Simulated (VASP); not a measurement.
# ZrPbO3 (Pmmm) in VASP: a series of runs

ZrPbO3 is run at these levels: PBEsol; tasks: single point.

Program: VASP 6.6.1. These are calculated values, not measurements. Logs are shortened: lines on timing, memory, paths and dates and some standing lists are left out, and cuts for length are marked.

## (1) The cell of the first run

It takes space group Pmmm (No. 47, orthorhombic). Conventional cell: a = 4.048 Å, b = 4.141 Å, c = 4.234 Å, α = 90.00°, β = 90.00°, γ = 90.00°. Zr (site symmetry mmm) has 6 O at 2.02 to 2.12 Å within 2.7 Å. Within 3.8 Å of Pb (site symmetry mmm) lie 12 O at 2.90 to 2.96 Å and 8 Zr at 3.59 Å. Within 3.0 Å of O (site symmetry mmm) lie 2 Zr at 2.12 Å and 4 Pb at 2.90 Å and 8 O at 2.93 to 2.96 Å. Within 2.7 Å of O (site symmetry mmm) lie 2 Zr at 2.07 Å. O (site symmetry mmm) has 2 Zr at 2.02 Å within 2.7 Å.

## (2) Single point, PBEsol (strain +0.0225 x Voigt [1, -1, 0, 0, 0, 0])

File INCAR:

```
SYSTEM = ZrPbO3
  ALGO = Normal
  EDIFF = 1E-7
  ENCUT = 520
  GGA = PS
  ISIF = 2
  ISMEAR = 0
  LASPH = .True.
  LCHARG = .False.
  LREAL = .False.
  LWAVE = .False.
  NBANDS = 30
  NELM = 80
  PREC = Accurate
  SIGMA = 0.05
```

File KPOINTS:

```
k-points
0
Gamma
  8 8 8
  0 0 0
```

File POSCAR:

```
ZrPbO3
1.0
    4.2344660866      0.0000000000      0.0000000000
    0.0000000000      4.0481081660      0.0000000000
    0.0000000000      0.0000000000      4.1412871263
Zr Pb O
1 1 3
Direct
    0.0000000000      0.0000000000      0.0000000000
    0.5000000000      0.5000000000      0.5000000000
    0.5000000000      0.0000000000      0.0000000000
    0.0000000000      0.0000000000      0.5000000000
    0.0000000000      0.5000000000      0.0000000000
```

Potentials or basis: VASP PAW PBE potentials, release 64 (Zr_sv, Pb_d, O).

The run is started by

```
$ cat potpaw_PBE.64/Zr_sv/POTCAR potpaw_PBE.64/Pb_d/POTCAR potpaw_PBE.64/O/POTCAR > POTCAR
$ mpirun -np 1 vasp_std > vasp.out
```

OUTCAR:

```text
SYSTEM = ZrPbO3
   EDIFF = 1E-7
   ENCUT = 520
   GGA = PS
   ISIF = 2
   ISMEAR = 0
   LASPH = .True.
   LREAL = .False.
   NELM = 80
   PREC = Accurate

 ion  position               nearest neighbor table
   1  0.000  0.000  0.000-   5 2.02   5 2.02   4 2.07   4 2.07   3 2.12   3 2.12   2 3.59   2 3.59
                             2 3.59   2 3.59   2 3.59   2 3.59   2 3.59   2 3.59
   2  0.500  0.500  0.500-   3 2.90   3 2.90   3 2.90   3 2.90   4 2.93   4 2.93   4 2.93   4 2.93
                             5 2.96   5 2.96   5 2.96   5 2.96   1 3.59   1 3.59   1 3.59   1 3.59
   3  0.500  0.000  0.000-   1 2.12   1 2.12   2 2.90   2 2.90   2 2.90   2 2.90
   4  0.000  0.000  0.500-   1 2.07   1 2.07   2 2.93   2 2.93   2 2.93   2 2.93
   5  0.000  0.500  0.000-   1 2.02   1 2.02   2 2.96   2 2.96   2 2.96   2 2.96

  LATTYP: Found a simple orthorhombic cell.
 ALAT       =     4.0481081660
 B/A-ratio  =     1.0230179028
 C/A-ratio  =     1.0460358056

  Lattice vectors:

 A1 = (   0.0000000000,   4.0481081660,   0.0000000000)
 A2 = (   0.0000000000,   0.0000000000,   4.1412871263)
 A3 = (   4.2344660866,   0.0000000000,   0.0000000000)

Analysis of symmetry for initial positions (statically):
=====================================================================
 Subroutine PRICEL returns:
 Original cell was already a primitive cell.

 Routine SETGRP: Setting up the symmetry group for a
 simple orthorhombic supercell.

 Subroutine GETGRP returns: Found  8 space group operations
 (whereof  8 operations were pure point group operations)
 out of a pool of  8 trial point group operations.

The static configuration has the point symmetry D_2h.

Analysis of symmetry for dynamics (positions and initial velocities):
=====================================================================
 Subroutine PRICEL returns:
 Original cell was already a primitive cell.

 Routine SETGRP: Setting up the symmetry group for a
 simple orthorhombic supercell.

 Subroutine GETGRP returns: Found  8 space group operations
 (whereof  8 operations were pure point group operations)
 out of a pool of  8 trial point group operations.

The dynamic configuration has the point symmetry D_2h.

 Subroutine INISYM returns: Found  8 space group operations
 (whereof  8 operations are pure point group operations),
 and found     1 'primitive' translations

----------------------------------------------------------------------------------------

                                     Primitive cell
[... 99 lines left out ...]
   EDIFFG = 0.1E-05   stopping-criterion for IOM
   NSW    =      0    number of steps for IOM
   IBRION =     -1    ionic relax: 0-MD 1-quasi-New 2-CG
   NFREE  =      0    steps in history (QN), initial steepest desc. (CG)
   ISIF   =      2    stress and relaxation
   ISYM   =      2    0-nonsym 1-usesym 2-fastsym
   POTIM  = 0.5000    time-step for ionic-motion
   TEBEG  =    0.0;   TEEND  =   0.0 temperature during run
   PSTRESS=    0.0 pullay stress
   NELECT =      44.0000    total number of electrons
   NUPDOWN=      -1.0000    fix difference up-down
   EMIN   =  10.00;   EMAX   =-10.00  energy-range for DOS
   EFERMI =   0.00;   METHOD = LEGACY
   ISMEAR =     0;   SIGMA  =   0.05  broadening in eV -4-tet -1-fermi 0-gaus
   EFERMI_NEDOS =   21; number of points for ismear=-14 and -15
   IALGO  =     38    algorithm
   IMIX   =      4    mixing-type and parameters
     AMIX     =   0.40;   BMIX     =  1.00
     AMIX_MAG =   1.60;   BMIX_MAG =  1.00
  volume/ion in A,a.u.               =      14.20        95.81
  Fermi-wavevector in a.u.,A,eV,Ry     =   1.395823  2.637723 26.508528  1.948322
  Thomas-Fermi vector in A             =   2.519237
   LORBIT       =      0    0 simple, 1 ext, 2 COOP (PROOUT), +10 PAW based schemes
   GGA     = PS    functional components
   LHFCALC =     F    Hartree Fock is set to
   AEXX    =    0.0000 exact exchange contribution
   IVDW    =     0    specifies the selected vdW correction
   LEPSILON=     F    determine dielectric tensor
   LRPA    =     F    only Hartree local field effects (RPA)
 non-spin polarized calculation
 Gauss-broadening in eV      SIGMA  =   0.05
  energy-cutoff  :      520.00
  volume of cell :       70.99
 maximum number of plane-waves:      1944
 NGX is ok and might be reduce to    32
   NGX = 15   NGY = 15   NGZ = 15

 number of electron      43.9999993 magnetization

 Free energy of the ion-electron system (eV)
  ---------------------------------------------------
  ext. energy  EPLUGINS =         0.00000000
  ---------------------------------------------------
  free energy    TOTEN  =       -41.04198518 eV

  energy without entropy =      -41.04198518  energy(sigma->0) =      -41.04198518

 E-fermi :   5.7011     XC(G=0): -11.2816

 val. band max:        5.4736083032   @ k =   0.0000   0.5000   0.0000
 cond. band min:       7.5940971080   @ k =   0.0000   0.5000   0.0000
 fundamental gap:      2.1204888048
 Fermi energy:         5.7011148130

 k-point     1 :       0.0000    0.0000    0.0000
  band No.  band energies     occupation
      1     -41.3239      2.00000
      2     -19.6159      2.00000
      3     -19.5666      2.00000
      4     -19.5343      2.00000
      5     -11.3480      2.00000
      6     -10.9496      2.00000
[... 781 lines left out ...]
     29      14.0631      0.00000
     30      17.0550      0.00000

 [... further k-points ...]

------------------------ aborting loop because EDIFF is reached ----------------------------------------

  FORCE on cell =-STRESS in cart. coord.  units (eV):
  Direction    XX          YY          ZZ          XY          YZ          ZX
  --------------------------------------------------------------------------------------
  -------------------------------------------------------------------------------------
  Total       -1.9711847      2.8066406      0.1239962      0.0000000      0.0000000      0.0000000
  in kB      -44.4889121     63.3448444      2.7985475      0.0000000      0.0000000      0.0000000
  external PRESSURE =       7.2181599 kB  Pullay stress =       0.0000000 kB

 VOLUME and BASIS-vectors are now :
 -----------------------------------------------------------------------------
  energy-cutoff  :      520.00
  volume of cell :       70.99
      direct lattice vectors                 reciprocal lattice vectors
     4.234466087  0.000000000  0.000000000     0.236157282  0.000000000  0.000000000
     0.000000000  4.048108166  0.000000000     0.000000000  0.247028972  0.000000000
     0.000000000  0.000000000  4.141287126     0.000000000  0.000000000  0.241470820

 POSITION                                       TOTAL-FORCE (eV/Angst)
 -----------------------------------------------------------------------------------
      0.00000      0.00000      0.00000         0.000000      0.000000      0.000000
      2.11723      2.02405      2.07064         0.000000      0.000000      0.000000
      2.11723      0.00000      0.00000         0.000000      0.000000      0.000000
      0.00000      0.00000      2.07064         0.000000      0.000000      0.000000
      0.00000      2.02405      0.00000         0.000000      0.000000      0.000000
 -----------------------------------------------------------------------------------
    total drift:                                0.000000      0.000000     -0.000000

  FREE ENERGIE OF THE ION-ELECTRON SYSTEM (eV)
  ---------------------------------------------------
  free  energy   TOTEN  =       -41.0419851839 eV

  energy  without entropy=      -41.0419851839  energy(sigma->0) =      -41.04198518
```

Run time: 3.4 min. Hardware: 1 thread of Intel Xeon Platinum 8259CL at 2.50GHz (Skylake/Cascade Lake), shared host; peak memory 0.37 GiB.

Results:

```yaml
Free_energy: -41.0420 eV
Pressure: 0.7 GPa
Band_gap_on_the_k_mesh: 2.12 eV
```

Caveat: the cell differs from its parent crystal (strain +0.0225 x Voigt [1, -1, 0, 0, 0, 0]); the stress differs along the axes, from -4 to 6 GPa; the PAW data sets were made with another functional, which shifts forces and pressure a little; spin-orbit coupling is left out, which moves the levels of the heavy elements.

## (3) Single point, PBEsol (strain +0.0075 x Voigt [1, -1, 0, 0, 0, 0])

File INCAR:

```
PREC     = Accurate       # precision mode
ENCUT    = 520            # plane-wave cutoff, eV
EDIFF    = 1E-7           # SCF threshold, eV
ISMEAR   = 0              # smearing method
SIGMA    = 0.05           # smearing width, eV
LREAL    = False          # projectors in reciprocal space
LASPH    = True           # aspherical terms in the spheres
NELM     = 100            # most SCF steps
ALGO     = Normal         # electronic algorithm
ISIF     = 2              # what is computed and relaxed
LWAVE    = False          # write WAVECAR
LCHARG   = True           # write CHGCAR
GGA      = PS             # functional
LELF     = True           # ELF
LVHAR    = True         
NBANDS   = 30             # bands
```

File KPOINTS:

```
regular mesh
0
Gamma
  8 8 8
```

Edit POSCAR of step 2 so:

```diff
@@ -2,4 +2,4 @@
 1.0
-    4.2344660866      0.0000000000      0.0000000000
-    0.0000000000      4.0481081660      0.0000000000
+    4.1723467797      0.0000000000      0.0000000000
+    0.0000000000      4.1102274729      0.0000000000
     0.0000000000      0.0000000000      4.1412871263
```

Potentials or basis: VASP PAW PBE potentials, release 64 (Zr_sv, Pb_d, O).

The run is started by

```
$ cat potpaw_PBE.64/Zr_sv/POTCAR potpaw_PBE.64/Pb_d/POTCAR potpaw_PBE.64/O/POTCAR > POTCAR
$ mpirun -np 1 vasp_std > vasp.out
```

It took 3 min on 1 thread of Intel Xeon Platinum 8259CL at 2.50GHz (Skylake/Cascade Lake), shared host; peak memory 0.36 GiB.

Results (log left out):

```yaml
Free_energy: -41.0897 eV
Pressure: 0.3 GPa
Band_gap_on_the_k_mesh: 2.26 eV (least direct gap 2.28 eV)
```

Stress tensor (GPa, compression positive):
```
-1.49  0.00  0.00
 0.00  2.07  0.00
 0.00  0.00  0.21
```

Levels at points of the mesh, in eV from the valence-band top:
```tsv
k point	band 19	band 20	band 21	band 22	band 23	band 24	band 25	band 26
(0.00, 0.00, 0.00)	-1.04	-0.44	-0.41	-0.38	3.65	3.67	3.69	6.41
(0.50, 0.00, 0.00)	-1.31	-0.45	-0.42	-0.08	2.35	3.73	5.05	5.08
(0.00, 0.50, 0.00)	-1.30	-0.48	-0.46	-0.01	2.26	3.70	5.06	5.10
(0.50, 0.50, 0.00)	-2.08	-1.63	-0.78	-0.02	4.28	4.38	4.46	5.83
(0.00, 0.00, 0.50)	-1.31	-0.48	-0.42	-0.04	2.31	3.71	5.04	5.11
(0.50, 0.00, 0.50)	-2.06	-1.55	-0.73	-0.04	4.35	4.36	4.40	5.84
(0.00, 0.50, 0.50)	-2.15	-1.70	-0.83	0.00	4.22	4.44	4.48	5.92
(0.50, 0.50, 0.50)	-3.56	-0.07	-0.05	-0.03	5.65	5.67	5.67	7.20
```

Caveat: the cell differs from its parent crystal (strain +0.0075 x Voigt [1, -1, 0, 0, 0, 0]); the PAW data sets were made with another functional, which shifts forces and pressure a little; spin-orbit coupling is left out, which moves the levels of the heavy elements. A k mesh can miss the band edges.

## (4) Single point, PBEsol (strain +0.0150 x Voigt [1, -1, 0, 0, 0, 0])

File INCAR:

```
PREC     = Accurate       # precision mode
ENCUT    = 520            # plane-wave cutoff, eV
EDIFF    = 1E-6           # SCF threshold, eV
ISMEAR   = 0              # smearing method
SIGMA    = 0.05           # smearing width, eV
LREAL    = F              # projectors in reciprocal space
LASPH    = T              # aspherical terms in the spheres
NELM     = 100            # most SCF steps
ALGO     = Normal         # electronic algorithm
ISIF     = 2              # what is computed and relaxed
LWAVE    = F              # write WAVECAR
LCHARG   = F              # write CHGCAR
GGA      = PS             # functional
NBANDS   = 30             # bands
```

File KPOINTS:

```
Automatic mesh
0
Gamma
  8 8 8
```

Edit POSCAR of step 3 so:

```diff
@@ -2,4 +2,4 @@
 1.0
-    4.1723467797      0.0000000000      0.0000000000
-    0.0000000000      4.1102274729      0.0000000000
+    4.2034064332      0.0000000000      0.0000000000
+    0.0000000000      4.0791678194      0.0000000000
     0.0000000000      0.0000000000      4.1412871263
```

The run is started by

```
$ cat potpaw_PBE.64/Zr_sv/POTCAR potpaw_PBE.64/Pb_d/POTCAR potpaw_PBE.64/O/POTCAR > POTCAR
$ mpirun -np 1 vasp_std > vasp.out
```

Wall time 2.6 min (1 thread of Intel Xeon Platinum 8488C (Sapphire Rapids), shared host); peak memory 0.37 GiB.

The run converged. Its results:

* Free energy: -41.0719 eV
* Pressure: 0.4 GPa
* Band gap on the k mesh: 2.20 eV

Stress tensor (GPa, compression positive):
```
-3.04  0.00  0.00
 0.00  4.10  0.00
 0.00  0.00  0.23
```

Levels at points of the mesh, in eV from the valence-band top:
| k point | band 20 | band 21 | band 22 | band 23 | band 24 | band 25 |
| --- | --- | --- | --- | --- | --- | --- |
| (0.00, 0.00, 0.00) | -0.49 | -0.43 | -0.36 | 3.61 | 3.65 | 3.69 |
| (0.50, 0.00, 0.00) | -0.47 | -0.40 | -0.13 | 2.38 | 3.72 | 5.00 |
| (0.00, 0.50, 0.00) | -0.53 | -0.48 | 0.00 | 2.20 | 3.67 | 5.02 |
| (0.50, 0.50, 0.00) | -1.66 | -0.80 | -0.04 | 4.26 | 4.31 | 4.48 |
| (0.00, 0.00, 0.50) | -0.53 | -0.41 | -0.06 | 2.29 | 3.70 | 4.99 |
| (0.50, 0.00, 0.50) | -1.49 | -0.69 | -0.08 | 4.29 | 4.36 | 4.40 |
| (0.00, 0.50, 0.50) | -1.80 | -0.89 | 0.00 | 4.14 | 4.43 | 4.52 |
| (0.50, 0.50, 0.50) | -0.11 | -0.08 | -0.03 | 5.62 | 5.66 | 5.66 |

Caveat: the cell differs from its parent crystal (strain +0.0150 x Voigt [1, -1, 0, 0, 0, 0]); the stress differs along the axes, from -3 to 4 GPa; the PAW data sets were made with another functional, which shifts forces and pressure a little; spin-orbit coupling is left out, which moves the levels of the heavy elements.

## (5) The runs side by side

```csv
cell,gap on the mesh (eV),pressure (GPa)
"a = 4.234, b = 4.048, c = 4.141 Å, 5 atoms",2.12,0.7
"a = 4.172, b = 4.110, c = 4.141 Å, 5 atoms",2.26,0.3
"a = 4.203, b = 4.079, c = 4.141 Å, 5 atoms",2.20,0.4
```

Alike in all rows: task single point; level PBEsol; potentials or basis VASP PAW PBE potentials, release 64 (Zr_sv, Pb_d, O); no spin polarisation; k mesh 8 × 8 × 8; cutoff (eV) 520; smearing gaussian 0.05 eV.

Caveats: the PAW data sets were made with another functional, which shifts forces and pressure a little; spin-orbit coupling is left out, which moves the levels of the heavy elements; the stress differs along the axes, from -4 to 6 GPa (at least some runs); the stress differs along the axes, from -3 to 4 GPa (at least some runs).

Total energies depend on the potentials used, so only differences within one code and one set of settings carry meaning.
